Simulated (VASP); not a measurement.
# CsVBr3 (P6_3/mmc) in VASP: further runs

CsVBr3 is run at these levels: PBEsol+U; tasks: single point.

All numbers are computed with VASP 6.6.1; they aren't measurements. Logs are shortened: lines on timing, memory, paths and dates and some standing lists are left out, and cuts for length are marked.

## Step 1: The cell of the first run

It takes space group P6_3/mmc (No. 194, hexagonal). Conventional cell: a = 7.570 Å, b = 7.570 Å, c = 6.320 Å, α = 90.00°, β = 90.00°, γ = 120.00°. Within 5.0 Å of Cs (site symmetry -6m2) lie 12 Br at 3.79 to 3.89 Å and 6 V at 4.65 Å. V (site symmetry -3m) has 6 Br at 2.63 Å and 2 V at 3.16 Å within 3.5 Å. Br (site symmetry mm2) has 2 V at 2.63 Å and 8 Br at 3.63 to 3.94 Å and 4 Cs at 3.79 to 3.89 Å within 4.0 Å.

## Step 2: Single point, PBEsol+U, collinear spin, zero start

The input, INCAR:

```
SYSTEM = CsVBr3
PREC     = Accurate       ! precision mode
ENCUT    = 520            ! plane-wave cutoff, eV
EDIFF    = 1E-6           ! SCF threshold, eV
ISMEAR   = 0              ! smearing method
SIGMA    = 0.05           ! smearing width, eV
LREAL    = .False.        ! projectors in reciprocal space
LASPH    = .True.         ! aspherical terms in the spheres
NELM     = 150            ! most SCF steps
ALGO     = Normal         ! electronic algorithm
ISIF     = 2              ! what is computed and relaxed
LWAVE    = .False.        ! write WAVECAR
LCHARG   = .False.        ! write CHGCAR
ISPIN    = 2              ! spin polarisation
MAGMOM   = 0 0 0 0 0 0 0 0 0 0 ! initial moments
LORBIT   = 11             ! projections on sites
NUPDOWN  = 0.0            ! fixed moment
LMAXMIX  = 4              ! l up to which the mixer works
LDAU     = .True.         ! DFT+U
LDAUTYPE = 2            
LDAUL    = -1 2 -1        ! shell
LDAUU    = 0 3 0          ! U, eV
LDAUJ    = 0 0 0        
LDAUPRINT= 1            
GGA      = PS             ! functional
NBANDS   = 58             ! bands
```

The input, KPOINTS:

```
Automatic mesh
0
Gamma
  3 3 3
  0 0 0
```

The input, POSCAR:

```
CsVBr3
1.0
    7.5699989100      0.0000000000      0.0000000000
   -3.7849994500      6.5558113600      0.0000000000
    0.0000000000      0.0000000000      6.3199999200
Cs V Br
2 2 6
Direct
    0.3333333333      0.6666666667      0.7500000000
    0.6666666667      0.3333333333      0.2500000000
    0.0000000000      0.0000000000      0.0000000000
    0.0000000000      0.0000000000      0.5000000000
    0.1600000000      0.3200000000      0.2500000000
    0.8400000000      0.1600000000      0.7500000000
    0.6800000000      0.8400000000      0.2500000000
    0.8400000000      0.6800000000      0.7500000000
    0.1600000000      0.8400000000      0.2500000000
    0.3200000000      0.1600000000      0.7500000000
```

Potentials or basis: VASP PAW PBE potentials, release 64 (Cs_sv, V_sv, Br).

Command:

```sh
> cat potpaw_PBE.64/Cs_sv/POTCAR potpaw_PBE.64/V_sv/POTCAR potpaw_PBE.64/Br/POTCAR > POTCAR
> mpirun -np 1 vasp_std > vasp.out
```

OUTCAR:

```text
SYSTEM = CsVBr3
   PREC = Accurate
   ENCUT = 520
   EDIFF = 1E-6
   ISMEAR = 0
   LREAL = .False.
   LASPH = .True.
   NELM = 150
   ISIF = 2
   ISPIN = 2
   LORBIT = 11
   NUPDOWN = 0.0
   GGA = PS

 ion  position               nearest neighbor table
   1  0.333  0.667  0.750-
   2  0.667  0.333  0.250-
   3  0.000  0.000  0.000-   6 2.63   9 2.63   8 2.63   5 2.63   7 2.63  10 2.63
   4  0.000  0.000  0.500-   6 2.63   9 2.63   8 2.63   5 2.63   7 2.63  10 2.63
   5  0.160  0.320  0.250-   3 2.63   4 2.63
   6  0.840  0.160  0.750-   3 2.63   4 2.63
   7  0.680  0.840  0.250-   3 2.63   4 2.63
   8  0.840  0.680  0.750-   3 2.63   4 2.63
   9  0.160  0.840  0.250-   3 2.63   4 2.63
  10  0.320  0.160  0.750-   3 2.63   4 2.63

  LATTYP: Found a hexagonal cell.
 ALAT       =     7.5699989100
 C/A-ratio  =     0.8348746143

  Lattice vectors:

 A1 = (   7.5699989100,   0.0000000000,   0.0000000000)
 A2 = (  -3.7849994500,   6.5558113600,   0.0000000000)
 A3 = (   0.0000000000,   0.0000000000,   6.3199999200)

Analysis of symmetry for initial positions (statically):
=====================================================================
 Subroutine PRICEL returns:
 Original cell was already a primitive cell.

 Routine SETGRP: Setting up the symmetry group for a
 hexagonal supercell.

 Subroutine GETGRP returns: Found 24 space group operations
 (whereof 12 operations were pure point group operations)
 out of a pool of 24 trial point group operations.

The static configuration has the point symmetry D_3d.
 The point group associated with its full space group is D_6h.

Analysis of symmetry for dynamics (positions and initial velocities):
=====================================================================
 Subroutine PRICEL returns:
 Original cell was already a primitive cell.

 Routine SETGRP: Setting up the symmetry group for a
 hexagonal supercell.

 Subroutine GETGRP returns: Found 24 space group operations
 (whereof 12 operations were pure point group operations)
 out of a pool of 24 trial point group operations.

The dynamic configuration has the point symmetry D_3d.
 The point group associated with its full space group is D_6h.

Analysis of structural, dynamic, and magnetic symmetry:
=====================================================================
 Subroutine PRICEL returns:
 Original cell was already a primitive cell.

 Routine SETGRP: Setting up the symmetry group for a
 hexagonal supercell.

 Subroutine GETGRP returns: Found 24 space group operations
 (whereof 12 operations were pure point group operations)
 out of a pool of 24 trial point group operations.

The overall configuration has the point symmetry D_3d.
 The point group associated with its full space group is D_6h.

 Subroutine INISYM returns: Found 24 space group operations
 (whereof 12 operations are pure point group operations),
 and found     1 'primitive' translations

----------------------------------------------------------------------------------------

                                     Primitive cell

  volume of cell :     313.6457

  direct lattice vectors                    reciprocal lattice vectors
     7.569998910  0.000000000  0.000000000     0.132100415  0.076268210  0.000000000
    -3.784999450  6.555811360  0.000000000     0.000000000  0.152536421  0.000000000
     0.000000000  0.000000000  6.319999920     0.000000000  0.000000000  0.158227850

  length of vectors
     7.569998910  7.569998905  6.319999920     0.152536421  0.152536421  0.158227850

[... 146 lines left out ...]
  o =  0.1220  v = -0.5161  0.4103 -0.0000  0.6855 -0.3089  0.0000  0.0000  0.0000  0.0000  0.0000      0.0000  0.0000  0.0000  0.0000  0.0000  0.0000  0.0000  0.0000  0.0000  0.0000
  o =  0.4022  v = -0.0000 -0.0000 -1.0000 -0.0000 -0.0000  0.0000  0.0000  0.0000  0.0000  0.0000      0.0000  0.0000  0.0000  0.0000  0.0000  0.0000  0.0000  0.0000  0.0000  0.0000
  o =  0.4023  v =  0.0000  0.0000  0.0000  0.0000  0.0000 -0.0000 -0.0000 -1.0000 -0.0000 -0.0000      0.0000  0.0000  0.0000  0.0000  0.0000  0.0000  0.0000  0.0000  0.0000  0.0000
  o =  0.4303  v =  0.0000  0.0000  0.0000  0.0000  0.0000  0.4122 -0.5119 -0.0000  0.3064 -0.6886      0.0000  0.0000  0.0000  0.0000  0.0000  0.0000  0.0000  0.0000  0.0000  0.0000
  o =  0.4303  v =  0.0000  0.0000  0.0000  0.0000  0.0000  0.6886  0.3064 -0.0000  0.5119  0.4122      0.0000  0.0000  0.0000  0.0000  0.0000  0.0000  0.0000  0.0000  0.0000  0.0000
  o =  0.4306  v =  0.4103 -0.5161 -0.0000  0.3089 -0.6855  0.0000  0.0000  0.0000  0.0000  0.0000      0.0000  0.0000  0.0000  0.0000  0.0000  0.0000  0.0000  0.0000  0.0000  0.0000
  o =  0.4306  v =  0.6855  0.3089 -0.0000  0.5161  0.4103  0.0000  0.0000  0.0000  0.0000  0.0000      0.0000  0.0000  0.0000  0.0000  0.0000  0.0000  0.0000  0.0000  0.0000  0.0000

atom =   4  type =  2  l = 2

 onsite density matrix

spin component  1

  0.3189  0.0000 -0.0000 -0.1483 -0.0000
  0.0000  0.2337  0.0000  0.0000 -0.1483
 -0.0000  0.0000  0.4022  0.0000 -0.0000
 -0.1483  0.0000  0.0000  0.2337 -0.0000
 -0.0000 -0.1483 -0.0000 -0.0000  0.3189

spin component  2

  0.3206  0.0000 -0.0000 -0.1476 -0.0000
  0.0000  0.2317  0.0000  0.0000 -0.1476
 -0.0000  0.0000  0.4023  0.0000 -0.0000
 -0.1476  0.0000  0.0000  0.2317 -0.0000
 -0.0000 -0.1476 -0.0000 -0.0000  0.3206

 occupancies and eigenvectors

  o =  0.1220  v =  0.0000  0.0000  0.0000  0.0000  0.0000  0.3064 -0.6886  0.0000  0.4122 -0.5119      0.0000  0.0000  0.0000  0.0000  0.0000  0.0000  0.0000  0.0000  0.0000  0.0000
  o =  0.1220  v =  0.0000  0.0000  0.0000  0.0000  0.0000 -0.5119 -0.4122 -0.0000 -0.6886 -0.3064      0.0000  0.0000  0.0000  0.0000  0.0000  0.0000  0.0000  0.0000  0.0000  0.0000
  o =  0.1220  v =  0.3089 -0.6855  0.0000  0.4103 -0.5161  0.0000  0.0000  0.0000  0.0000  0.0000      0.0000  0.0000  0.0000  0.0000  0.0000  0.0000  0.0000  0.0000  0.0000  0.0000
  o =  0.1220  v = -0.5161 -0.4103 -0.0000 -0.6855 -0.3089  0.0000  0.0000  0.0000  0.0000  0.0000      0.0000  0.0000  0.0000  0.0000  0.0000  0.0000  0.0000  0.0000  0.0000  0.0000
  o =  0.4022  v = -0.0000  0.0000 -1.0000  0.0000 -0.0000  0.0000  0.0000  0.0000  0.0000  0.0000      0.0000  0.0000  0.0000  0.0000  0.0000  0.0000  0.0000  0.0000  0.0000  0.0000
  o =  0.4023  v =  0.0000  0.0000  0.0000  0.0000  0.0000 -0.0000  0.0000 -1.0000  0.0000 -0.0000      0.0000  0.0000  0.0000  0.0000  0.0000  0.0000  0.0000  0.0000  0.0000  0.0000
  o =  0.4303  v =  0.0000  0.0000  0.0000  0.0000  0.0000  0.4122  0.5119 -0.0000 -0.3064 -0.6886      0.0000  0.0000  0.0000  0.0000  0.0000  0.0000  0.0000  0.0000  0.0000  0.0000
  o =  0.4303  v =  0.0000  0.0000  0.0000  0.0000  0.0000  0.6886 -0.3064 -0.0000 -0.5119  0.4122      0.0000  0.0000  0.0000  0.0000  0.0000  0.0000  0.0000  0.0000  0.0000  0.0000
  o =  0.4306  v =  0.4103  0.5161 -0.0000 -0.3089 -0.6855  0.0000  0.0000  0.0000  0.0000  0.0000      0.0000  0.0000  0.0000  0.0000  0.0000  0.0000  0.0000  0.0000  0.0000  0.0000
  o =  0.4306  v =  0.6855 -0.3089 -0.0000 -0.5161  0.4103  0.0000  0.0000  0.0000  0.0000  0.0000      0.0000  0.0000  0.0000  0.0000  0.0000  0.0000  0.0000  0.0000  0.0000  0.0000

 number of electron      85.9999992 magnetization      -0.0000000

 Free energy of the ion-electron system (eV)
  ---------------------------------------------------
  ext. energy  EPLUGINS =         0.00000000
  ---------------------------------------------------
  free energy    TOTEN  =       -36.59350939 eV

  energy without entropy =      -36.53659891  energy(sigma->0) =      -36.56505415

 E-fermi :   3.3260     XC(G=0):  -8.7077

 val. band max:        3.3175889323   @ k =   0.3333   0.0000   0.3333
 cond. band min:       3.3446637525   @ k =   0.0000   0.0000   0.0000
 fundamental gap:      0.0270748202
 Fermi energy:         3.3242586826

 spin component 1

 k-point     1 :       0.0000    0.0000    0.0000
  band No.  band energies     occupation
      1     -61.4735      1.00000
      2     -61.4653      1.00000
      3     -35.5275      1.00000
      4     -35.4295      1.00000
      5     -35.4295      1.00000
      6     -35.4266      1.00000
[... 337 lines left out ...]
     54       7.3980      0.00000
     55       7.7161      0.00000
 Fermi energy:         3.3260161564

 spin component 2

 k-point     1 :       0.0000    0.0000    0.0000
  band No.  band energies     occupation
      1     -61.4730      1.00000
      2     -61.4648      1.00000
      3     -35.5237      1.00000
      4     -35.4307      1.00000
      5     -35.4307      1.00000
      6     -35.4227      1.00000
[... 337 lines left out ...]
     54       7.3975      0.00000
     55       7.7161      0.00000
 [bands above 55 left out]

------------------------ aborting loop because EDIFF is reached ----------------------------------------

  FORCE on cell =-STRESS in cart. coord.  units (eV):
  Direction    XX          YY          ZZ          XY          YZ          ZX
  --------------------------------------------------------------------------------------
  -------------------------------------------------------------------------------------
  Total       -2.6206516     -2.6206516     -6.9003552     -0.0000000      0.0000000      0.0000000
  in kB      -13.3869159    -13.3869159    -35.2486667     -0.0000000      0.0000000      0.0000000
  external PRESSURE =     -20.6741662 kB  Pullay stress =       0.0000000 kB

 VOLUME and BASIS-vectors are now :
 -----------------------------------------------------------------------------
  energy-cutoff  :      520.00
  volume of cell :      313.65
      direct lattice vectors                 reciprocal lattice vectors
     7.569998910  0.000000000  0.000000000     0.132100415  0.076268210  0.000000000
    -3.784999450  6.555811360  0.000000000     0.000000000  0.152536421  0.000000000
     0.000000000  0.000000000  6.319999920     0.000000000  0.000000000  0.158227850

 POSITION                                       TOTAL-FORCE (eV/Angst)
 -----------------------------------------------------------------------------------
      0.00000      4.37054      4.74000         0.000000     -0.000000      0.000000
      3.78500      2.18527      1.58000         0.000000     -0.000000      0.000000
      0.00000      0.00000      0.00000         0.000000     -0.000000      0.000000
      0.00000      0.00000      3.16000         0.000000     -0.000000      0.000000
      0.00000      2.09786      1.58000        -0.000000     -0.242564      0.000000
      5.75320      1.04893      4.74000         0.210066     -0.121282      0.000000
      1.96820      5.50688      1.58000         0.210066      0.121282      0.000000
      3.78500      4.45795      4.74000         0.000000      0.242564     -0.000000
     -1.96820      5.50688      1.58000        -0.210066      0.121282     -0.000000
      1.81680      1.04893      4.74000        -0.210066     -0.121282     -0.000000
 -----------------------------------------------------------------------------------
    total drift:                               -0.000000      0.000000      0.000000

  FREE ENERGIE OF THE ION-ELECTRON SYSTEM (eV)
  ---------------------------------------------------
  free  energy   TOTEN  =       -36.5935093899 eV

  energy  without entropy=      -36.5365989138  energy(sigma->0) =      -36.56505415

 total charge

# of ion       s       p       d       tot
------------------------------------------
    1        1.842   4.692   0.024   6.558
    2        1.842   4.692   0.024   6.558
    3        2.167   6.115   2.992  11.274
    4        2.167   6.115   2.992  11.274
    5        1.598   3.244   0.021   4.864
    6        1.598   3.244   0.021   4.864
    7        1.598   3.244   0.021   4.864
    8        1.598   3.244   0.021   4.864
    9        1.598   3.244   0.021   4.864
   10        1.598   3.244   0.021   4.864
--------------------------------------------------
tot         17.609  41.081   6.160  64.850

 magnetization (x)

# of ion       s       p       d       tot
------------------------------------------
    1       -0.000  -0.000  -0.000  -0.000
    2       -0.000  -0.000  -0.000  -0.000
    3        0.000   0.000   0.001   0.001
    4        0.000   0.000   0.001   0.001
    5       -0.000  -0.000  -0.000  -0.000
    6       -0.000  -0.000  -0.000  -0.000
    7       -0.000  -0.000  -0.000  -0.000
    8       -0.000  -0.000  -0.000  -0.000
    9       -0.000  -0.000  -0.000  -0.000
   10       -0.000  -0.000  -0.000  -0.000
--------------------------------------------------
tot         -0.000  -0.001   0.001   0.001
```

Wall time 10 min (1 thread of Intel Xeon 8259CL, shared host); peak memory 0.6 GiB.

What came out:

- Free energy: -36.5935 eV
- Pressure: -2.1 GPa
- Largest force: 0.243 eV/Å
- Net moment: 0.00 μB per cell
- Valence electrons inside the program's atomic spheres: Cs 6.56; V 11.27; Br 4.86

Forces in eV/Å, atoms in the order of the input:
```
Cs   0.000  0.000  0.000
Cs   0.000  0.000  0.000
V    0.000  0.000  0.000
V    0.000  0.000  0.000
Br   0.000 -0.243  0.000
Br   0.210 -0.121  0.000
Br   0.210  0.121  0.000
Br   0.000  0.243  0.000
Br  -0.210  0.121  0.000
Br  -0.210 -0.121  0.000
```

Eigenvalues of the final occupation matrices:
| site | spin | trace | eigenvalues |
| --- | --- | --- | --- |
| site 3 d | 1 | 1.51 | 0.12 0.12 0.40 0.43 0.43 |
| site 3 d | 2 | 1.51 | 0.12 0.12 0.40 0.43 0.43 |
| site 4 d | 1 | 1.51 | 0.12 0.12 0.40 0.43 0.43 |
| site 4 d | 2 | 1.51 | 0.12 0.12 0.40 0.43 0.43 |

Caveat: the PAW data sets were made with another functional, which shifts forces and pressure a little; spin-orbit coupling is left out, which moves the levels of the heavy elements; the total moment is fixed, so each spin has its own Fermi level.

## Step 3: Single point, PBEsol+U, collinear spin, ferromagnetic start

The input, INCAR:

```
PREC     = Accurate       # precision mode
ENCUT    = 520            # plane-wave cutoff, eV
EDIFF    = 1E-6           # SCF threshold, eV
ISMEAR   = 0              # smearing method
SIGMA    = 0.05           # smearing width, eV
LREAL    = False          # projectors in reciprocal space
LASPH    = True           # aspherical terms in the spheres
NELM     = 150            # most SCF steps
ALGO     = Normal         # electronic algorithm
ISIF     = 2              # what is computed and relaxed
LWAVE    = False          # write WAVECAR
LCHARG   = False          # write CHGCAR
ISPIN    = 2              # spin polarisation
MAGMOM   = 0 0 0.87 0.87 -0.01 -0.01 -0.01 -0.01 -0.01 -0.01 # initial moments
LORBIT   = 11             # projections on sites
LMAXMIX  = 4              # l up to which the mixer works
LDAU     = True           # DFT+U
LDAUTYPE = 2            
LDAUL    = -1 2 -1        # shell
LDAUU    = 0 3 0          # U, eV
LDAUJ    = 0 0 0        
LDAUPRINT= 1            
GGA      = PS             # functional
NBANDS   = 58             # bands
```

The input, KPOINTS:

```
regular mesh
0
Gamma
  3 3 3
```

POSCAR is that of step 2.

Potentials or basis: VASP PAW PBE potentials, release 64 (Cs_sv, V_sv, Br).

Command:

```sh
> cat potpaw_PBE.64/Cs_sv/POTCAR potpaw_PBE.64/V_sv/POTCAR potpaw_PBE.64/Br/POTCAR > POTCAR
> mpirun -np 1 vasp_std > vasp.out
```

It took 16 min on 1 thread of Intel Xeon 8259CL, shared host; peak memory 0.6 GiB.

The run converged. Its results:

| Property | Result |
| --- | --- |
| Free energy | -41.9700 eV |
| Pressure | 0.6 GPa |
| Largest force | 0.139 eV/Å |
| Band gap on the k mesh | 2.15 eV |
| Net moment | 6.00 μB per cell |
| Site moments | Cs +0.00; V +2.68; Br -0.01 μB |
| Valence electrons inside the program's atomic spheres | Cs 6.56; V 11.35; Br 4.89 |

Forces in eV/Å, atoms in the order of the input:
```
Cs   0.000  0.000  0.000
Cs   0.000  0.000  0.000
V    0.000  0.000  0.000
V    0.000  0.000  0.000
Br   0.000  0.139  0.000
Br  -0.121  0.070  0.000
Br  -0.121 -0.070  0.000
Br   0.000 -0.139  0.000
Br   0.121 -0.070  0.000
Br   0.121  0.070  0.000
```

Stress tensor (GPa, compression positive):
```
0.24 0.00 0.00
0.00 0.24 0.00
0.00 0.00 1.18
```

Levels at points of the mesh, in eV from the valence-band top:
Spin up:
```tsv
k point	band 43	band 44	band 45	band 46	band 47	band 48	band 49	band 50
(0.00, 0.00, 0.00)	-0.83	-0.67	-0.67	0.00	2.25	2.25	2.57	3.09
```
Spin down:
```tsv
k point	band 38	band 39	band 40	band 41	band 42	band 43
(0.00, 0.00, 0.00)	-2.19	-2.19	-1.88	2.15	2.79	3.01
```

Eigenvalues of the final occupation matrices:
```
    site  spin  trace               eigenvalues
site 3 d     1   2.88  0.13 0.13 0.87 0.87 0.87
site 3 d     2   0.22  0.02 0.02 0.02 0.09 0.09
site 4 d     1   2.88  0.13 0.13 0.87 0.87 0.87
site 4 d     2   0.22  0.02 0.02 0.02 0.09 0.09
```

Caveat: the PAW data sets were made with another functional, which shifts forces and pressure a little; spin-orbit coupling is left out, which moves the levels of the heavy elements.
